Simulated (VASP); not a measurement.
# YPb3 in VASP: further runs

The runs below take YPb3 through single point, with PBEsol.

Everything below comes from runs of VASP 6.6.1. Logs are shortened: lines on timing, memory, paths and dates and some standing lists are left out, and cuts for length are marked.

## (1) The cell of the first run

It takes space group R-3m (No. 166, trigonal). Conventional cell: a = 6.889 Å, b = 6.889 Å, c = 8.187 Å, α = 90.00°, β = 90.00°, γ = 120.00°. Within 4.4 Å of Y (site symmetry -3m) lie 12 Pb at 3.38 to 3.44 Å. Pb (site symmetry 2/m) has 4 Y at 3.38 to 3.44 Å and 8 Pb at 3.38 to 3.44 Å within 4.4 Å.

## (2) Single point, PBEsol (equal xy, yz and zx shear strains of -2 %)

Contents of INCAR:

```
ALGO = Normal
EDIFF = 1E-6
ENCUT = 520
GGA = PS
ISIF = 2
ISMEAR = -1
LASPH = T
LCHARG = F
LREAL = F
LWAVE = F
NBANDS = 34
NELM = 80
PREC = Accurate
SIGMA = 0.08
```

Contents of KPOINTS:

```
k-points
0
Gamma
  8 8 8
```

Contents of POSCAR:

```
YPb3
1.0
    4.8230000000     -0.0482300000     -0.0482300000
   -0.0482300000      4.8230000000     -0.0482300000
   -0.0482300000     -0.0482300000      4.8230000000
Y Pb
1 3
Direct
    0.0000000000      0.0000000000      0.0000000000
    0.0000000000      0.5000000000      0.5000000000
    0.5000000000      0.0000000000      0.5000000000
    0.5000000000      0.5000000000      0.0000000000
```

Potentials or basis: VASP PAW PBE potentials, release 64 (Y_sv, Pb_d).

Command:

```bash
cat potpaw_PBE.64/Y_sv/POTCAR potpaw_PBE.64/Pb_d/POTCAR > POTCAR
mpirun -np 1 vasp_std > vasp.out
```

OUTCAR:

```text
EDIFF = 1E-6
   ENCUT = 520
   GGA = PS
   ISIF = 2
   ISMEAR = -1
   LASPH = T
   LREAL = F
   NELM = 80
   PREC = Accurate

 ion  position               nearest neighbor table
   1  0.000  0.000  0.000-   2 3.38   3 3.38   4 3.38   2 3.38   3 3.38   4 3.38   4 3.44   2 3.44
                             3 3.44   4 3.44   3 3.44   2 3.44
   2  0.000  0.500  0.500-   1 3.38   3 3.38   4 3.38   1 3.38   4 3.38   3 3.38   3 3.44   1 3.44
                             3 3.44   4 3.44   4 3.44   1 3.44
   3  0.500  0.000  0.500-   1 3.38   2 3.38   4 3.38   4 3.38   1 3.38   2 3.38   4 3.44   1 3.44
                             1 3.44   2 3.44   4 3.44   2 3.44
   4  0.500  0.500  0.000-   1 3.38   2 3.38   3 3.38   3 3.38   2 3.38   1 3.38   3 3.44   2 3.44
                             1 3.44   2 3.44   3 3.44   1 3.44

  LATTYP: Found a trigonal (rhomboedric) cell.
 ALAT       =     4.8234822759
 COS(alpha) =    -0.0198960208

  Lattice vectors:

 A1 = (   4.8230000000,  -0.0482300000,  -0.0482300000)
 A2 = (  -0.0482300000,   4.8230000000,  -0.0482300000)
 A3 = (  -0.0482300000,  -0.0482300000,   4.8230000000)

Analysis of symmetry for initial positions (statically):
=====================================================================
 Subroutine PRICEL returns:
 Original cell was already a primitive cell.

 Routine SETGRP: Setting up the symmetry group for a
 trigonal (rhombohedral) supercell.

 Subroutine GETGRP returns: Found 12 space group operations
 (whereof 12 operations were pure point group operations)
 out of a pool of 12 trial point group operations.

The static configuration has the point symmetry D_3d.

Analysis of symmetry for dynamics (positions and initial velocities):
=====================================================================
 Subroutine PRICEL returns:
 Original cell was already a primitive cell.

 Routine SETGRP: Setting up the symmetry group for a
 trigonal (rhombohedral) supercell.

 Subroutine GETGRP returns: Found 12 space group operations
 (whereof 12 operations were pure point group operations)
 out of a pool of 12 trial point group operations.

The dynamic configuration has the point symmetry D_3d.

 Subroutine INISYM returns: Found 12 space group operations
 (whereof 12 operations are pure point group operations),
 and found     1 'primitive' translations

----------------------------------------------------------------------------------------

                                     Primitive cell

  volume of cell :     112.1555

  direct lattice vectors                    reciprocal lattice vectors
     4.823000000 -0.048230000 -0.048230000     0.207381725  0.002094765  0.002094765
    -0.048230000  4.823000000 -0.048230000     0.002094765  0.207381725  0.002094765
    -0.048230000 -0.048230000  4.823000000     0.002094765  0.002094765  0.207381725

  length of vectors
     4.823482276  4.823482276  4.823482276     0.207402883  0.207402883  0.207402883

  position of ions in fractional coordinates (direct lattice)
     0.000000000  0.000000000  0.000000000
     1.000000000  0.500000000  0.500000000
     0.500000000  1.000000000  0.500000000
     0.500000000  0.500000000  1.000000000

  ion indices of the primitive-cell ions
   primitive index   ion index
                 1           1
                 2           2
                 3           3
                 4           4

----------------------------------------------------------------------------------------

 KPOINTS: k-points

Automatic generation of k-mesh.
 Grid dimensions read from file:
 generate k-points for:    8    8    8

 Generating k-lattice:

  Cartesian coordinates                     Fractional coordinates (reciprocal lattice)
     0.025922716  0.000261846  0.000261846     0.125000000 -0.000000000 -0.000000000
     0.000261846  0.025922716  0.000261846    -0.000000000  0.125000000 -0.000000000
     0.000261846  0.000261846  0.025922716    -0.000000000 -0.000000000  0.125000000

  Length of vectors
     0.025925360  0.025925360  0.025925360

  Shift w.r.t. Gamma in fractional coordinates (k-lattice)
     0.000000000  0.000000000  0.000000000

 Subroutine IBZKPT returns following result:
 ===========================================

 Found     65 irreducible k-points:

 Following reciprocal coordinates:
            Coordinates               Weight
  0.000000  0.000000  0.000000      1.000000
  0.125000  0.000000  0.000000      6.000000
  0.250000  0.000000  0.000000      6.000000
  0.375000  0.000000  0.000000      6.000000
  0.500000  0.000000  0.000000      3.000000
  0.125000  0.125000  0.000000      6.000000
[... 16 lines left out ...]
  0.250000  0.125000  0.125000      6.000000
  0.375000  0.125000  0.125000      6.000000
 [... further k-points ...]
   k-points           NKPTS =     65   k-points in BZ     NKDIM =     65   number of bands    NBANDS=     34
   number of dos      NEDOS =    301   number of ions     NIONS =      4
   total plane-waves  NPLWV =  46656
   dimension x,y,z NGX =    36 NGY =   36 NGZ =   36
   dimension x,y,z NGXF=    72 NGYF=   72 NGZF=   72
   ions per type =               1   3
   NGX,Y,Z   is equivalent  to a cutoff of  12.41, 12.41, 12.41 a.u.
   NGXF,Y,Z  is equivalent  to a cutoff of  24.82, 24.82, 24.82 a.u.
 SYSTEM =  unknown system
   PREC   = accura    normal or accurate (medium, high low for compatibility)
   ISTART =      0    job   : 0-new  1-cont  2-samecut
   ICHARG =      2    charge: 1-file 2-atom 10-const
   ISPIN  =      1    spin polarized calculation?
   LNONCOLLINEAR =      F non collinear calculations
   LSORBIT =      F    spin-orbit coupling
   LASPH  =      T    aspherical Exc in radial PAW
   ENCUT  =  520.0 eV  38.22 Ry    6.18 a.u.   8.97  8.97  8.97*2*pi/ulx,y,z
   NELM   =     80;   NELMIN=  2; NELMDL= -5     # of ELM steps
   EDIFF  = 0.1E-05   stopping-criterion for ELM
   LREAL  =      F    real-space projection
   EDIFFG = 0.1E-04   stopping-criterion for IOM
   NSW    =      0    number of steps for IOM
   IBRION =     -1    ionic relax: 0-MD 1-quasi-New 2-CG
   NFREE  =      0    steps in history (QN), initial steepest desc. (CG)
   ISIF   =      2    stress and relaxation
   ISYM   =      2    0-nonsym 1-usesym 2-fastsym
   POTIM  = 0.5000    time-step for ionic-motion
   TEBEG  =    0.0;   TEEND  =   0.0 temperature during run
   PSTRESS=    0.0 pullay stress
   NELECT =      53.0000    total number of electrons
   NUPDOWN=      -1.0000    fix difference up-down
   EMIN   =  10.00;   EMAX   =-10.00  energy-range for DOS
   EFERMI =   0.00;   METHOD = LEGACY
   ISMEAR =    -1;   SIGMA  =   0.08  broadening in eV -4-tet -1-fermi 0-gaus
   EFERMI_NEDOS =   21; number of points for ismear=-14 and -15
   IALGO  =     38    algorithm
   IMIX   =      4    mixing-type and parameters
     AMIX     =   0.40;   BMIX     =  1.00
     AMIX_MAG =   1.60;   BMIX_MAG =  1.00
  volume/ion in A,a.u.               =      28.04       189.22
  Fermi-wavevector in a.u.,A,eV,Ry     =   1.275146  2.409677 22.123037  1.625997
  Thomas-Fermi vector in A             =   2.407875
   LORBIT       =      0    0 simple, 1 ext, 2 COOP (PROOUT), +10 PAW based schemes
   GGA     = PS    functional components
   LHFCALC =     F    Hartree Fock is set to
   AEXX    =    0.0000 exact exchange contribution
   IVDW    =     0    specifies the selected vdW correction
   LEPSILON=     F    determine dielectric tensor
   LRPA    =     F    only Hartree local field effects (RPA)
 non-spin polarized calculation
  energy-cutoff  :      520.00
  volume of cell :      112.16
 maximum number of plane-waves:      3052
   NGX = 17   NGY = 17   NGZ = 17

 number of electron      53.0000028 magnetization

 Free energy of the ion-electron system (eV)
  ---------------------------------------------------
  ext. energy  EPLUGINS =         0.00000000
  ---------------------------------------------------
  free energy    TOTEN  =       -20.19652295 eV

  energy without entropy =      -20.15198640  energy(sigma->0) =      -20.17425468

 E-fermi :   7.1607     XC(G=0): -10.5822

 val. band max:        7.1587344060   @ k =  -0.2500   0.1250  -0.0000
 cond. band min:       7.1683952189   @ k =  -0.2500   0.2500   0.2500
 fundamental gap:      0.0096608129
 Fermi energy:         7.1607143623

 k-point     1 :       0.0000    0.0000    0.0000
  band No.  band energies     occupation
      1     -36.3019      2.00000
      2     -16.3105      2.00000
      3     -16.3105      2.00000
      4     -16.2950      2.00000
      5      -9.9796      2.00000
      6      -9.9796      2.00000
[... 26 lines left out ...]
     33       9.2441      0.00000
     34       9.2441      0.00000

 k-point     2 :       0.1250    0.0000    0.0000
  band No.  band energies     occupation
      1     -36.3018      2.00000
      2     -16.3131      2.00000
      3     -16.3109      2.00000
      4     -16.2964      2.00000
      5      -9.9733      2.00000
      6      -9.9615      2.00000
[... 26 lines left out ...]
     33       9.8830      0.00000
     34      10.3391      0.00000

 k-point     3 :       0.2500    0.0000    0.0000
  band No.  band energies     occupation
      1     -36.3017      2.00000
      2     -16.3203      2.00000
      3     -16.3120      2.00000
      4     -16.2989      2.00000
      5      -9.9629      2.00000
      6      -9.9150      2.00000
[... 26 lines left out ...]
     33      10.1874      0.00000
     34      10.4241      0.00000
[... 704 lines left out ...]
 k-point    23 :       0.2500    0.1250    0.1250
  band No.  band energies     occupation
      1     -36.3015      2.00000
      2     -16.3197      2.00000
      3     -16.3145      2.00000
      4     -16.3045      2.00000
      5      -9.9248      2.00000
      6      -9.9002      2.00000
[... 26 lines left out ...]
     33      10.6555      0.00000
     34      10.6705      0.00000

 k-point    24 :       0.3750    0.1250    0.1250
  band No.  band energies     occupation
      1     -36.3014      2.00000
      2     -16.3269      2.00000
      3     -16.3150      2.00000
      4     -16.3053      2.00000
      5      -9.9177      2.00000
      6      -9.8552      2.00000
[... 26 lines left out ...]
     33      10.2572      0.00000
     34      11.0957      0.00000

 [... further k-points ...]

------------------------ aborting loop because EDIFF is reached ----------------------------------------

  FORCE on cell =-STRESS in cart. coord.  units (eV):
  Direction    XX          YY          ZZ          XY          YZ          ZX
  --------------------------------------------------------------------------------------
  -------------------------------------------------------------------------------------
  Total       -0.3591531     -0.3591531     -0.3591531      0.2930021      0.2930021      0.2930021
  in kB       -5.1306171     -5.1306171     -5.1306171      4.1856281      4.1856281      4.1856281
  external PRESSURE =      -5.1306171 kB  Pullay stress =       0.0000000 kB

 VOLUME and BASIS-vectors are now :
 -----------------------------------------------------------------------------
  energy-cutoff  :      520.00
  volume of cell :      112.16
      direct lattice vectors                 reciprocal lattice vectors
     4.823000000 -0.048230000 -0.048230000     0.207381725  0.002094765  0.002094765
    -0.048230000  4.823000000 -0.048230000     0.002094765  0.207381725  0.002094765
    -0.048230000 -0.048230000  4.823000000     0.002094765  0.002094765  0.207381725

 POSITION                                       TOTAL-FORCE (eV/Angst)
 -----------------------------------------------------------------------------------
      0.00000      0.00000      0.00000        -0.000000     -0.000000     -0.000000
     -0.04823      2.38739      2.38739         0.000000      0.000000      0.000000
      2.38739     -0.04823      2.38739        -0.000000     -0.000000     -0.000000
      2.38739      2.38739     -0.04823         0.000000     -0.000000     -0.000000
 -----------------------------------------------------------------------------------
    total drift:                                0.000000      0.000000      0.000000

  FREE ENERGIE OF THE ION-ELECTRON SYSTEM (eV)
  ---------------------------------------------------
  free  energy   TOTEN  =       -20.1965229506 eV

  energy  without entropy=      -20.1519864013  energy(sigma->0) =      -20.17425468
```

It took 90 s on 1 thread of Intel Xeon 6975P-C (Granite Rapids), shared host; peak memory 0.36 GiB.

What came out:

```yaml
Free_energy: -20.1965 eV
Pressure: -0.5 GPa
Band_gap_on_the_k_mesh: zero (an odd number of electrons rules out a gap without spin polarisation)
```

Stress tensor (GPa, compression positive):
```
-0.51  0.42  0.42
 0.42 -0.51  0.42
 0.42  0.42 -0.51
```

Caveat: the cell differs from its parent crystal (equal xy, yz and zx shear strains of -2 %); the PAW data sets were made with another functional, which shifts forces and pressure a little; spin-orbit coupling is left out, which moves the levels of the heavy elements.

## (3) Single point, PBEsol (equal xy, yz and zx shear strains of -1 %)

Contents of INCAR:

```
SYSTEM = YPb3
ALGO = Normal
EDIFF = 1E-6
ENCUT = 520
GGA = PS
ISIF = 2
ISMEAR = -1
LASPH = .True.
LCHARG = .False.
LREAL = .False.
LWAVE = .False.
NBANDS = 34
NELM = 80
PREC = Accurate
SIGMA = 0.08
```

Contents of KPOINTS:

```
k-points
0
Gamma
  8 8 8
  0 0 0
```

Contents of POSCAR:

```
YPb3
1.0
    4.8230000000     -0.0241150000     -0.0241150000
   -0.0241150000      4.8230000000     -0.0241150000
   -0.0241150000     -0.0241150000      4.8230000000
Y Pb
1 3
Direct
    0.0000000000      0.0000000000      0.0000000000
    0.0000000000      0.5000000000      0.5000000000
    0.5000000000      0.0000000000      0.5000000000
    0.5000000000      0.5000000000      0.0000000000
```

Potentials or basis: VASP PAW PBE potentials, release 64 (Y_sv, Pb_d).

Command:

```bash
cat potpaw_PBE.64/Y_sv/POTCAR potpaw_PBE.64/Pb_d/POTCAR > POTCAR
mpirun -np 1 vasp_std > vasp.out
```

OUTCAR:

```text
SYSTEM = YPb3
   EDIFF = 1E-6
   ENCUT = 520
   GGA = PS
   ISIF = 2
   ISMEAR = -1
   LASPH = .True.
   LREAL = .False.
   NELM = 80
   PREC = Accurate

 ion  position               nearest neighbor table
   1  0.000  0.000  0.000-   2 3.39   3 3.39   4 3.39   2 3.39   3 3.39   4 3.39   4 3.43   2 3.43
                             3 3.43   4 3.43   3 3.43   2 3.43
   2  0.000  0.500  0.500-   1 3.39   3 3.39   4 3.39   1 3.39   4 3.39   3 3.39   3 3.43   1 3.43
                             3 3.43   4 3.43   4 3.43   1 3.43
   3  0.500  0.000  0.500-   1 3.39   2 3.39   4 3.39   4 3.39   1 3.39   2 3.39   4 3.43   1 3.43
                             1 3.43   2 3.43   4 3.43   2 3.43
   4  0.500  0.500  0.000-   1 3.39   2 3.39   3 3.39   3 3.39   2 3.39   1 3.39   3 3.43   2 3.43
                             1 3.43   2 3.43   3 3.43   1 3.43

  LATTYP: Found a trigonal (rhomboedric) cell.
 ALAT       =     4.8231205735
 COS(alpha) =    -0.0099745013

  Lattice vectors:

 A1 = (   4.8230000000,  -0.0241150000,  -0.0241150000)
 A2 = (  -0.0241150000,   4.8230000000,  -0.0241150000)
 A3 = (  -0.0241150000,  -0.0241150000,   4.8230000000)

Analysis of symmetry for initial positions (statically):
=====================================================================
 Subroutine PRICEL returns:
[... 178 lines left out ...]
 fundamental gap:      0.0336089335
 Fermi energy:         7.1518755407

 k-point     1 :       0.0000    0.0000    0.0000
  band No.  band energies     occupation
      1     -36.3082      2.00000
      2     -16.3137      2.00000
      3     -16.3137      2.00000
      4     -16.3060      2.00000
      5      -9.9754      2.00000
      6      -9.9754      2.00000
[... 877 lines left out ...]
     33      10.2622      0.00000
     34      11.0591      0.00000

 [... further k-points ...]

------------------------ aborting loop because EDIFF is reached ----------------------------------------

  FORCE on cell =-STRESS in cart. coord.  units (eV):
  Direction    XX          YY          ZZ          XY          YZ          ZX
  --------------------------------------------------------------------------------------
  -------------------------------------------------------------------------------------
  Total       -0.4021746     -0.4021746     -0.4021746      0.1500014      0.1500014      0.1500014
  in kB       -5.7438902     -5.7438902     -5.7438902      2.1423324      2.1423324      2.1423324
  external PRESSURE =      -5.7438902 kB  Pullay stress =       0.0000000 kB

 VOLUME and BASIS-vectors are now :
 -----------------------------------------------------------------------------
  energy-cutoff  :      520.00
  volume of cell :      112.18
      direct lattice vectors                 reciprocal lattice vectors
     4.823000000 -0.024115000 -0.024115000     0.207350250  0.001041961  0.001041961
    -0.024115000  4.823000000 -0.024115000     0.001041961  0.207350250  0.001041961
    -0.024115000 -0.024115000  4.823000000     0.001041961  0.001041961  0.207350250

 POSITION                                       TOTAL-FORCE (eV/Angst)
 -----------------------------------------------------------------------------------
      0.00000      0.00000      0.00000         0.000000      0.000000      0.000000
     -0.02412      2.39944      2.39944        -0.000000     -0.000000     -0.000000
      2.39944     -0.02412      2.39944         0.000000      0.000000      0.000000
      2.39944      2.39944     -0.02412        -0.000000      0.000000      0.000000
 -----------------------------------------------------------------------------------
    total drift:                                0.000000      0.000000      0.000000

  FREE ENERGIE OF THE ION-ELECTRON SYSTEM (eV)
  ---------------------------------------------------
  free  energy   TOTEN  =       -20.2031560955 eV

  energy  without entropy=      -20.1586311668  energy(sigma->0) =      -20.18089363
```

Wall time 90 s (1 thread of Intel Xeon 6975P-C (Granite Rapids), shared host); peak memory 0.36 GiB.

Results:

```yaml
Free_energy: -20.2032 eV
Pressure: -0.6 GPa
Band_gap_on_the_k_mesh: zero (an odd number of electrons rules out a gap without spin polarisation)
```

Stress tensor (GPa, compression positive):
```
-0.57  0.21  0.21
 0.21 -0.57  0.21
 0.21  0.21 -0.57
```

Caveat: the cell differs from its parent crystal (equal xy, yz and zx shear strains of -1 %); the PAW data sets were made with another functional, which shifts forces and pressure a little; spin-orbit coupling is left out, which moves the levels of the heavy elements.

## (4) Single point, PBEsol (equal xy, yz and zx shear strains of +1 %)

Contents of INCAR:

```
PREC = Accurate
ENCUT = 520
EDIFF = 1E-6
ISMEAR = -1
SIGMA = 0.08
LREAL = False
LASPH = True
NELM = 80
ALGO = Normal
ISIF = 2
LWAVE = False
LCHARG = False
GGA = PS
NBANDS = 34
```

Contents of KPOINTS:

```
Automatic mesh
0
Gamma
  8 8 8
```

Contents of POSCAR:

```
YPb3
1.0
    4.8230000000      0.0241150000      0.0241150000
    0.0241150000      4.8230000000      0.0241150000
    0.0241150000      0.0241150000      4.8230000000
Y Pb
1 3
Direct
    0.0000000000      0.0000000000      0.0000000000
    0.0000000000      0.5000000000      0.5000000000
    0.5000000000      0.0000000000      0.5000000000
    0.5000000000      0.5000000000      0.0000000000
```

Command:

```bash
cat potpaw_PBE.64/Y_sv/POTCAR potpaw_PBE.64/Pb_d/POTCAR > POTCAR
mpirun -np 1 vasp_std > vasp.out
```

Wall time 98 s (1 thread of Intel Xeon 6975P-C (Granite Rapids), shared host); peak memory 0.36 GiB.

Results (log left out):

| Quantity | Value |
| --- | --- |
| Free energy | -20.2031 eV |
| Pressure | -0.6 GPa |
| Band gap on the k mesh | zero (an odd number of electrons rules out a gap without spin polarisation) |

Stress tensor (GPa, compression positive):
```
-0.57 -0.23 -0.23
-0.23 -0.57 -0.23
-0.23 -0.23 -0.57
```

Levels at points of the mesh, in eV from the Fermi level:
```tsv
k point	band 23	band 24	band 25	band 26	band 27	band 28	band 29	band 30
(0.00, 0.00, 0.00)	-2.90	-2.82	-2.82	1.33	1.33	1.38	1.44	1.44
(0.50, 0.00, 0.00)	-2.47	-2.40	-1.68	-0.84	-0.05	-0.05	0.93	1.41
(0.50, 0.50, 0.00)	-4.51	-1.34	-1.26	-1.08	0.19	0.25	0.41	1.53
(0.50, 0.50, 0.50)	-4.66	-3.53	-3.44	-3.44	0.85	2.16	2.16	2.60
```

Caveat: the cell differs from its parent crystal (equal xy, yz and zx shear strains of +1 %); the PAW data sets were made with another functional, which shifts forces and pressure a little; spin-orbit coupling is left out, which moves the levels of the heavy elements.

(Continued in part 2 of 2.)

The gap in the log of VASP goes by the Fermi energy; the results here count the filled bands.